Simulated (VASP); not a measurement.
A calculation with VASP 6.6.1 of HfSb4Mo (native input, structure from a POSCAR):

INCAR

```
ALGO = Normal ; EDIFF = 1E-7
ENCUT = 550 ; GGA = PS
ISIF = 2 ; ISMEAR = 0
LASPH = T ; LCHARG = F
LREAL = F ; LWAVE = F
NBANDS = 52 ; NELM = 60
PREC = Accurate ; SIGMA = 0.02
```

KPOINTS

```
k-points
0
Gamma
  8 8 4
```

POSCAR

```
HfSb4Mo
1.0
    5.1591046554     -1.8334449092      0.0000000000
    5.1591046554      1.8334449092      0.0000000000
   -4.1804688277      0.0000000000      7.3257526185
Hf Sb Mo
1 4 1
Cartesian
    0.7646512002      0.0000000000      1.3974665766
    2.4033355288      0.0000000000      6.4751917153
    3.6887576614      0.0000000000      0.6899652415
   -0.6686061276      0.0000000000      4.0010714371
    6.8691883487      0.0000000000      3.4936172858
    5.3666699455      0.0000000000      5.9199529983
```

Potentials or basis: VASP PAW PBE potentials, release 64 (Hf_sv_GW, Sb_d_GW, Mo_sv_GW).

Launch:

```bash
$ cat potpaw_PBE.64/Hf_sv_GW/POTCAR potpaw_PBE.64/Sb_d_GW/POTCAR potpaw_PBE.64/Mo_sv_GW/POTCAR > POTCAR
$ mpirun -np 1 vasp_std > vasp.out
```

The cell comes from a database or a generator and needn't be the stable form of this composition.

Problem. Write the same calculation in another form: ASE script, structure typed inline.

Solution. As run:

File run.py:

```python
from ase import Atoms
from ase.calculators.vasp import Vasp
from ase.dft.bandgap import bandgap

atoms = Atoms(
    ['Hf', 'Sb', 'Sb', 'Sb', 'Sb', 'Mo'],
    cell=[[5.1591046554, -1.8334449092, 0.0], [5.1591046554, 1.8334449092, 0.0], [-4.1804688277, 0.0, 7.3257526185]],
    scaled_positions=[[0.15139457, 0.15139457, 0.19076082], [0.59103555, 0.59103555, 0.8838944], [0.39565867, 0.39565867, 0.09418353], [0.15648264, 0.15648264, 0.54616524], [0.85895083, 0.85895083, 0.47689534], [0.84752243, 0.84752243, 0.80810168]],
    pbc=True,
)
calc = Vasp(
    directory='calc',
    xc='pbesol',
    pp='PBE',
    setups='gw',
    prec='Accurate',
    encut=550,
    ediff=1e-07,
    ismear=0,
    sigma=0.02,
    lreal=False,
    lasph=True,
    nelm=80,
    algo='Normal',
    isif=2,
    lwave=False,
    lcharg=True,
    lelf=True,
    lvhar=True,
    kpts=[8, 8, 4],
    gamma=True,
    nbands=52,
)
atoms.calc = calc

print('energy (eV):', atoms.get_potential_energy())
print('free energy (eV):', atoms.get_potential_energy(force_consistent=True))
print('forces (eV/A):')
print(atoms.get_forces())
print('stress (eV/A^3, Voigt):', atoms.get_stress())
print('Fermi level (eV):', calc.get_fermi_level())
gap, top, bottom = bandgap(calc)
print('band gap (eV):', gap, 'from (spin, k, band)', top, 'to', bottom)
```

Potentials or basis: VASP PAW PBE potentials, release 64 (Hf_sv_GW, Sb_d_GW, Mo_sv_GW).

Command:

```sh
$ python run.py
```

Both were run:

|  | native input, structure from a POSCAR | ASE script, structure typed inline |
| --- | --- | --- |
| Pressure | -3.0 GPa | -3.0 GPa |
| Largest force | 0.102 eV/Å | 0.102 eV/Å |
| Band gap on the k mesh | 0.06 eV, indirect (least direct gap 0.19 eV) | 0.06 eV, indirect (least direct gap 0.19 eV) |

Keys that steer only the numerical path or the files written may differ.

Caveat: the PAW data sets were made with another functional, which shifts forces and pressure a little; spin-orbit coupling is left out, which moves the levels of the heavy elements.

Time and hardware: of two timed runs behind this (PBEsol single point; inputs of 6 atoms), the shorter took 18 min of wall time and the longer 19 min, on one MPI rank of Intel Xeon 6975P-C (Granite Rapids). The hosts were shared, so the times are rough.
